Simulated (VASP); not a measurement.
# Zr2Tl5In (Cmmm) in VASP: single point with PBE

Aim: the single point of Zr2Tl5In with PBE.

All numbers are computed with VASP 6.6.1; they aren't measurements. Logs are shortened: lines on timing, memory, paths and dates and some standing lists are left out, and cuts for length are marked.

**1. The cell of the first run**

It takes space group Cmmm (No. 65, orthorhombic). The conventional cell has a = 6.209 Å, b = 10.220 Å, c = 6.220 Å, α = 90.00°, β = 90.00°, γ = 90.00°. Zr (site symmetry mmm) has 10 Tl at 3.10 to 3.37 Å and 2 In at 3.11 Å within 4.1 Å. Zr (site symmetry mmm) has 2 In at 3.10 Å and 10 Tl at 3.11 to 3.37 Å within 4.1 Å. Within 4.1 Å of Tl (site symmetry 2) lie 6 Tl at 3.09 to 3.37 Å and 4 Zr at 3.37 Å and 2 In at 3.37 Å. Tl (site symmetry mmm) has 4 Zr at 3.10 to 3.11 Å and 8 Tl at 3.37 Å within 4.1 Å. In (site symmetry mmm) has 4 Zr at 3.10 to 3.11 Å and 8 Tl at 3.37 Å within 4.1 Å.

**2. Single point, PBE**

Contents of INCAR:

```
SYSTEM = Zr2Tl5In
PREC = Accurate
ENCUT = 520
EDIFF = 1E-7
ISMEAR = 0
SIGMA = 0.1
LREAL = .FALSE.
LASPH = .TRUE.
NELM = 100
ALGO = Normal
ISIF = 2
LWAVE = .FALSE.
LCHARG = .FALSE.
GGA = PE
NBANDS = 61
```

Contents of KPOINTS:

```
regular mesh
0
G
  8 8 6
  0 0 0
```

Contents of POSCAR:

```
Zr2Tl5In
1.0
    2.1952561833      2.1952561833      5.1099399326
    2.1952561833      2.1952561833     -5.1099399326
   -4.3983693146      4.3983693146      0.0000000000
Zr Tl In
2 5 1
Direct
    0.0000000000      0.0000000000      0.0000000000
    0.5000000000      0.5000000000      0.5000000000
    0.5000000000      0.0000000000      0.7487514566
    0.0000000000      0.5000000000      0.2512485434
    0.5000000000      0.0000000000      0.2512485434
    0.0000000000      0.5000000000      0.7487514566
    0.5000000000      0.5000000000      0.0000000000
    0.0000000000      0.0000000000      0.5000000000
```

Potentials or basis: VASP PAW PBE potentials, release 64 (Zr_sv, Tl_d, In_d).

Started as:

```sh
$ cat potpaw_PBE.64/Zr_sv/POTCAR potpaw_PBE.64/Tl_d/POTCAR potpaw_PBE.64/In_d/POTCAR > POTCAR
$ mpirun -np 1 vasp_std > vasp.out
```

OUTCAR:

```text
SYSTEM = Zr2Tl5In
   PREC = Accurate
   ENCUT = 520
   EDIFF = 1E-7
   ISMEAR = 0
   LREAL = .FALSE.
   LASPH = .TRUE.
   NELM = 100
   ISIF = 2
   GGA = PE

 ion  position               nearest neighbor table
   1  0.000  0.000  0.000-   7 3.10   7 3.10   8 3.11   8 3.11   3 3.37   4 3.37   5 3.37   4 3.37
                             6 3.37   3 3.37   5 3.37   6 3.37
   2  0.500  0.500  0.500-   8 3.10   8 3.10   7 3.11   7 3.11   3 3.37   4 3.37   5 3.37   3 3.37
                             5 3.37   4 3.37   6 3.37   6 3.37
   3  0.500  0.000  0.749-   5 3.09   6 3.10   6 3.10   5 3.13   8 3.37   2 3.37   8 3.37   2 3.37
                             7 3.37   1 3.37   1 3.37   7 3.37
   4  0.000  0.500  0.251-   6 3.09   5 3.10   5 3.10   6 3.13   2 3.37   8 3.37   2 3.37   8 3.37
                             1 3.37   7 3.37   7 3.37   1 3.37
   5  0.500  0.000  0.251-   3 3.09   4 3.10   4 3.10   3 3.13   2 3.37   2 3.37   8 3.37   8 3.37
                             7 3.37   1 3.37   7 3.37   1 3.37
   6  0.000  0.500  0.749-   4 3.09   3 3.10   3 3.10   4 3.13   8 3.37   8 3.37   2 3.37   2 3.37
                             7 3.37   1 3.37   7 3.37   1 3.37
   7  0.500  0.500  0.000-   1 3.10   1 3.10   2 3.11   2 3.11   5 3.37   6 3.37   3 3.37   3 3.37
                             5 3.37   4 3.37   6 3.37   4 3.37
   8  0.000  0.000  0.500-   2 3.10   2 3.10   1 3.11   1 3.11   5 3.37   6 3.37   3 3.37   4 3.37
                             6 3.37   3 3.37   5 3.37   4 3.37

  LATTYP: Found a base centered orthorhombic cell.
 ALAT       =     6.2091221346
 B/A-ratio  =     1.6459460200
 C/A-ratio  =     1.0017895287

  Lattice vectors:

 A1 = (   2.1952561833,   2.1952561833,   5.1099399326)
 A2 = (   2.1952561833,   2.1952561833,  -5.1099399326)
 A3 = (  -4.3983693146,   4.3983693146,   0.0000000000)

Analysis of symmetry for initial positions (statically):
=====================================================================
 Subroutine PRICEL returns:
 Original cell was already a primitive cell.

 Routine SETGRP: Setting up the symmetry group for a
 base centered orthorhombic supercell.

 Subroutine GETGRP returns: Found  8 space group operations
 (whereof  8 operations were pure point group operations)
 out of a pool of  8 trial point group operations.

The static configuration has the point symmetry D_2h.

Analysis of symmetry for dynamics (positions and initial velocities):
=====================================================================
 Subroutine PRICEL returns:
 Original cell was already a primitive cell.

 Routine SETGRP: Setting up the symmetry group for a
 base centered orthorhombic supercell.

 Subroutine GETGRP returns: Found  8 space group operations
 (whereof  8 operations were pure point group operations)
 out of a pool of  8 trial point group operations.

The dynamic configuration has the point symmetry D_2h.

 Subroutine INISYM returns: Found  8 space group operations
 (whereof  8 operations are pure point group operations),
 and found     1 'primitive' translations

----------------------------------------------------------------------------------------

                                     Primitive cell

  volume of cell :     197.3571

  direct lattice vectors                    reciprocal lattice vectors
     2.195256183  2.195256183  5.109939933     0.113881925  0.113881925  0.097848508
     2.195256183  2.195256183 -5.109939933     0.113881925  0.113881925 -0.097848508
    -4.398369315  4.398369315  0.000000000    -0.113678494  0.113678494  0.000000000

  length of vectors
     5.979112437  5.979112437  6.220233537     0.188447649  0.188447649  0.160765668

  position of ions in fractional coordinates (direct lattice)
     0.000000000  0.000000000  0.000000000
     0.500000000  0.500000000  0.500000000
     0.500000000  0.000000000  0.748751457
     0.000000000  0.500000000  0.251248543
     0.500000000  0.000000000  0.251248543
     0.000000000  0.500000000  0.748751457
     0.500000000  0.500000000  0.000000000
     0.000000000  0.000000000  0.500000000

  ion indices of the primitive-cell ions
   primitive index   ion index
                 1           1
                 2           2
                 3           3
                 4           4
                 5           5
                 6           6
                 7           7
                 8           8

----------------------------------------------------------------------------------------

 KPOINTS: regular mesh

Automatic generation of k-mesh.
 Grid dimensions read from file:
 generate k-points for:    8    8    6

 Generating k-lattice:

  Cartesian coordinates                     Fractional coordinates (reciprocal lattice)
     0.014235241  0.014235241  0.012231064     0.125000000  0.000000000  0.000000000
     0.014235241  0.014235241 -0.012231064     0.000000000  0.125000000  0.000000000
    -0.018946416  0.018946416  0.000000000     0.000000000  0.000000000  0.166666667

  Length of vectors
     0.023555956  0.023555956  0.026794278

  Shift w.r.t. Gamma in fractional coordinates (k-lattice)
     0.000000000  0.000000000  0.000000000

 Subroutine IBZKPT returns following result:
 ===========================================

 Found     84 irreducible k-points:

 Following reciprocal coordinates:
            Coordinates               Weight
  0.000000  0.000000  0.000000      1.000000
  0.125000  0.000000  0.000000      4.000000
  0.250000  0.000000  0.000000      4.000000
  0.375000  0.000000  0.000000      4.000000
  0.500000  0.000000  0.000000      2.000000
  0.125000  0.125000  0.000000      2.000000
[... 16 lines left out ...]
  0.125000  0.000000  0.166667      8.000000
  0.250000  0.000000  0.166667      8.000000
 [... further k-points ...]
   k-points           NKPTS =     84   k-points in BZ     NKDIM =     84   number of bands    NBANDS=     61
   number of dos      NEDOS =    301   number of ions     NIONS =      8
   total plane-waves  NPLWV = 110592
   dimension x,y,z NGX =    48 NGY =   48 NGZ =   48
   dimension x,y,z NGXF=    96 NGYF=   96 NGZF=   96
   ions per type =               2   5   1
   NGX,Y,Z   is equivalent  to a cutoff of  13.35, 13.35, 12.83 a.u.
   NGXF,Y,Z  is equivalent  to a cutoff of  26.69, 26.69, 25.66 a.u.
 SYSTEM =  Zr2Tl5In
   PREC   = accura    normal or accurate (medium, high low for compatibility)
   ISTART =      0    job   : 0-new  1-cont  2-samecut
   ICHARG =      2    charge: 1-file 2-atom 10-const
   ISPIN  =      1    spin polarized calculation?
   LNONCOLLINEAR =      F non collinear calculations
   LSORBIT =      F    spin-orbit coupling
   LASPH  =      T    aspherical Exc in radial PAW
   ENCUT  =  520.0 eV  38.22 Ry    6.18 a.u.  11.12 11.12 11.57*2*pi/ulx,y,z
   NELM   =    100;   NELMIN=  2; NELMDL= -5     # of ELM steps
   EDIFF  = 0.1E-06   stopping-criterion for ELM
   LREAL  =      F    real-space projection
   EDIFFG = 0.1E-05   stopping-criterion for IOM
   NSW    =      0    number of steps for IOM
   IBRION =     -1    ionic relax: 0-MD 1-quasi-New 2-CG
   NFREE  =      0    steps in history (QN), initial steepest desc. (CG)
   ISIF   =      2    stress and relaxation
   ISYM   =      2    0-nonsym 1-usesym 2-fastsym
   POTIM  = 0.5000    time-step for ionic-motion
   TEBEG  =    0.0;   TEEND  =   0.0 temperature during run
   PSTRESS=    0.0 pullay stress
   NELECT =     102.0000    total number of electrons
   NUPDOWN=      -1.0000    fix difference up-down
   EMIN   =  10.00;   EMAX   =-10.00  energy-range for DOS
   EFERMI =   0.00;   METHOD = LEGACY
   ISMEAR =     0;   SIGMA  =   0.10  broadening in eV -4-tet -1-fermi 0-gaus
   EFERMI_NEDOS =   21; number of points for ismear=-14 and -15
   IALGO  =     38    algorithm
   IMIX   =      4    mixing-type and parameters
     AMIX     =   0.40;   BMIX     =  1.00
     AMIX_MAG =   1.60;   BMIX_MAG =  1.00
  volume/ion in A,a.u.               =      24.67       166.48
  Fermi-wavevector in a.u.,A,eV,Ry     =   1.313784  2.482692 23.484045  1.726029
  Thomas-Fermi vector in A             =   2.444083
   LORBIT       =      0    0 simple, 1 ext, 2 COOP (PROOUT), +10 PAW based schemes
   GGA     = PE    functional components
   LHFCALC =     F    Hartree Fock is set to
   AEXX    =    0.0000 exact exchange contribution
   IVDW    =     0    specifies the selected vdW correction
   LEPSILON=     F    determine dielectric tensor
   LRPA    =     F    only Hartree local field effects (RPA)
 non-spin polarized calculation
 Gauss-broadening in eV      SIGMA  =   0.10
  energy-cutoff  :      520.00
  volume of cell :      197.36
 maximum number of plane-waves:      5365
 NGX is ok and might be reduce to    48
   NGX = 23   NGY = 23   NGZ = 23

 number of electron     101.9999982 magnetization

 Free energy of the ion-electron system (eV)
  ---------------------------------------------------
  ext. energy  EPLUGINS =         0.00000000
  ---------------------------------------------------
  free energy    TOTEN  =       -30.15165385 eV

  energy without entropy =      -30.13162426  energy(sigma->0) =      -30.14163906

 E-fermi :   8.2033     XC(G=0): -10.8881

 val. band max:        8.2010066813   @ k =   0.0000   0.0000   0.1667
 cond. band min:       8.2037928843   @ k =   0.3750   0.2500   0.1667
 fundamental gap:      0.0027862030
 Fermi energy:         8.2032924810

 k-point     1 :       0.0000    0.0000    0.0000
  band No.  band energies     occupation
      1     -41.3290      2.00000
      2     -41.3071      2.00000
      3     -19.3770      2.00000
      4     -19.3644      2.00000
      5     -19.3432      2.00000
      6     -19.3269      2.00000
[... 53 lines left out ...]
     60      10.6286      0.00000
     61      11.2427      0.00000

 k-point     2 :       0.1250    0.0000    0.0000
  band No.  band energies     occupation
      1     -41.3290      2.00000
      2     -41.3071      2.00000
      3     -19.3774      2.00000
      4     -19.3637      2.00000
      5     -19.3438      2.00000
      6     -19.3276      2.00000
[... 53 lines left out ...]
     60      10.6665      0.00000
     61      11.2478      0.00000

 k-point     3 :       0.2500    0.0000    0.0000
  band No.  band energies     occupation
      1     -41.3290      2.00000
      2     -41.3071      2.00000
      3     -19.3784      2.00000
      4     -19.3619      2.00000
      5     -19.3455      2.00000
      6     -19.3293      2.00000
[... 1333 lines left out ...]
     60      11.0432      0.00000
     61      11.1508      0.00000

 k-point    24 :       0.2500    0.0000    0.1667
  band No.  band energies     occupation
      1     -41.3290      2.00000
      2     -41.3070      2.00000
      3     -19.3791      2.00000
      4     -19.3614      2.00000
      5     -19.3477      2.00000
      6     -19.3288      2.00000
[... 53 lines left out ...]
     60      11.0041      0.00000
     61      11.3756      0.00000

 [... further k-points ...]

------------------------ aborting loop because EDIFF is reached ----------------------------------------

  FORCE on cell =-STRESS in cart. coord.  units (eV):
  Direction    XX          YY          ZZ          XY          YZ          ZX
  --------------------------------------------------------------------------------------
  -------------------------------------------------------------------------------------
  Total       -0.0220397     -0.0220397     -0.0628922      0.0059859      0.0000000     -0.0000000
  in kB       -0.1789218     -0.1789218     -0.5105691      0.0485946      0.0000000     -0.0000000
  external PRESSURE =      -0.2894709 kB  Pullay stress =       0.0000000 kB

 VOLUME and BASIS-vectors are now :
 -----------------------------------------------------------------------------
  energy-cutoff  :      520.00
  volume of cell :      197.36
      direct lattice vectors                 reciprocal lattice vectors
     2.195256183  2.195256183  5.109939933     0.113881925  0.113881925  0.097848508
     2.195256183  2.195256183 -5.109939933     0.113881925  0.113881925 -0.097848508
    -4.398369315  4.398369315  0.000000000    -0.113678494  0.113678494  0.000000000

 POSITION                                       TOTAL-FORCE (eV/Angst)
 -----------------------------------------------------------------------------------
      0.00000      0.00000      0.00000         0.000000      0.000000     -0.000000
     -0.00393      4.39444      0.00000         0.000000      0.000000     -0.000000
     -2.19566      4.39091      2.55497        -0.002031      0.002031     -0.000000
     -0.00746      2.20271     -2.55497         0.002031     -0.002031     -0.000000
     -0.00746      2.20271      2.55497         0.002031     -0.002031      0.000000
     -2.19566      4.39091     -2.55497        -0.002031      0.002031      0.000000
      2.19526      2.19526      0.00000         0.000000      0.000000     -0.000000
     -2.19918      2.19918      0.00000         0.000000      0.000000     -0.000000
 -----------------------------------------------------------------------------------
    total drift:                                0.000000      0.000000     -0.000000

  FREE ENERGIE OF THE ION-ELECTRON SYSTEM (eV)
  ---------------------------------------------------
  free  energy   TOTEN  =       -30.1516538532 eV

  energy  without entropy=      -30.1316242612  energy(sigma->0) =      -30.14163906
```

Wall time 12 min (1 thread of Intel Xeon 6975P-C (Granite Rapids), shared host); peak memory 0.89 GiB.

What came out:

| Item | Value |
| --- | --- |
| Free energy | -30.1517 eV |
| Pressure | 0.0 GPa |
| Band gap on the k mesh | zero (bands 51 and 52 overlap by 1.39 eV) |

Forces on the atoms (eV/Å):
```
Zr   0.000  0.000  0.000
Zr   0.000  0.000  0.000
Tl  -0.002  0.002  0.000
Tl   0.002 -0.002  0.000
Tl   0.002 -0.002  0.000
Tl  -0.002  0.002  0.000
Tl   0.000  0.000  0.000
In   0.000  0.000  0.000
```

Caveat: spin-orbit coupling is left out, which moves the levels of the heavy elements.
